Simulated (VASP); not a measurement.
A run of VASP 6.6.1:

Contents of INCAR:

```
PREC = Accurate ; ENCUT = 600
EDIFF = 1E-7 ; ISMEAR = 0
SIGMA = 0.1 ; LREAL = False
LASPH = True ; NELM = 100
ALGO = Normal ; ISIF = 3
LWAVE = False ; LCHARG = False
GGA = PE ; IBRION = 2
NSW = 60 ; EDIFFG = -0.04
```

File KPOINTS:

```
Automatic mesh
0
Gamma
  4 4 4
```

Contents of POSCAR:

```
ZrIr2
1.0
    0.0000000000      3.6795000000      3.6795000000
    3.6795000000      0.0000000000      3.6795000000
    3.6795000000      3.6795000000      0.0000000000
Zr Ir
2 4
Direct
    0.5000000000      0.5000000000      0.5000000000
    0.7500000000      0.7500000000      0.7500000000
    0.1250000000      0.1250000000      0.1250000000
    0.6250000000      0.1250000000      0.1250000000
    0.1250000000      0.1250000000      0.6250000000
    0.1250000000      0.6250000000      0.1250000000
```

Potentials or basis: VASP PAW PBE potentials, release 64 (Zr_sv, Ir).

Run with:

```console
$ cat potpaw_PBE.64/Zr_sv/POTCAR potpaw_PBE.64/Ir/POTCAR > POTCAR
$ mpirun -np 1 vasp_std > vasp.out
```

Hardware: 1 thread of Intel(R) Xeon(R) Platinum 8488C (Sapphire Rapids), on a shared host.

Estimate the wall time of this run.

Wall time 2.8 min on 1 thread of Intel(R) Xeon(R) Platinum 8488C (Sapphire Rapids) (shared host), peak memory 0.28 GiB. Counts: scf iterations 42, k points 8, ion steps 3.
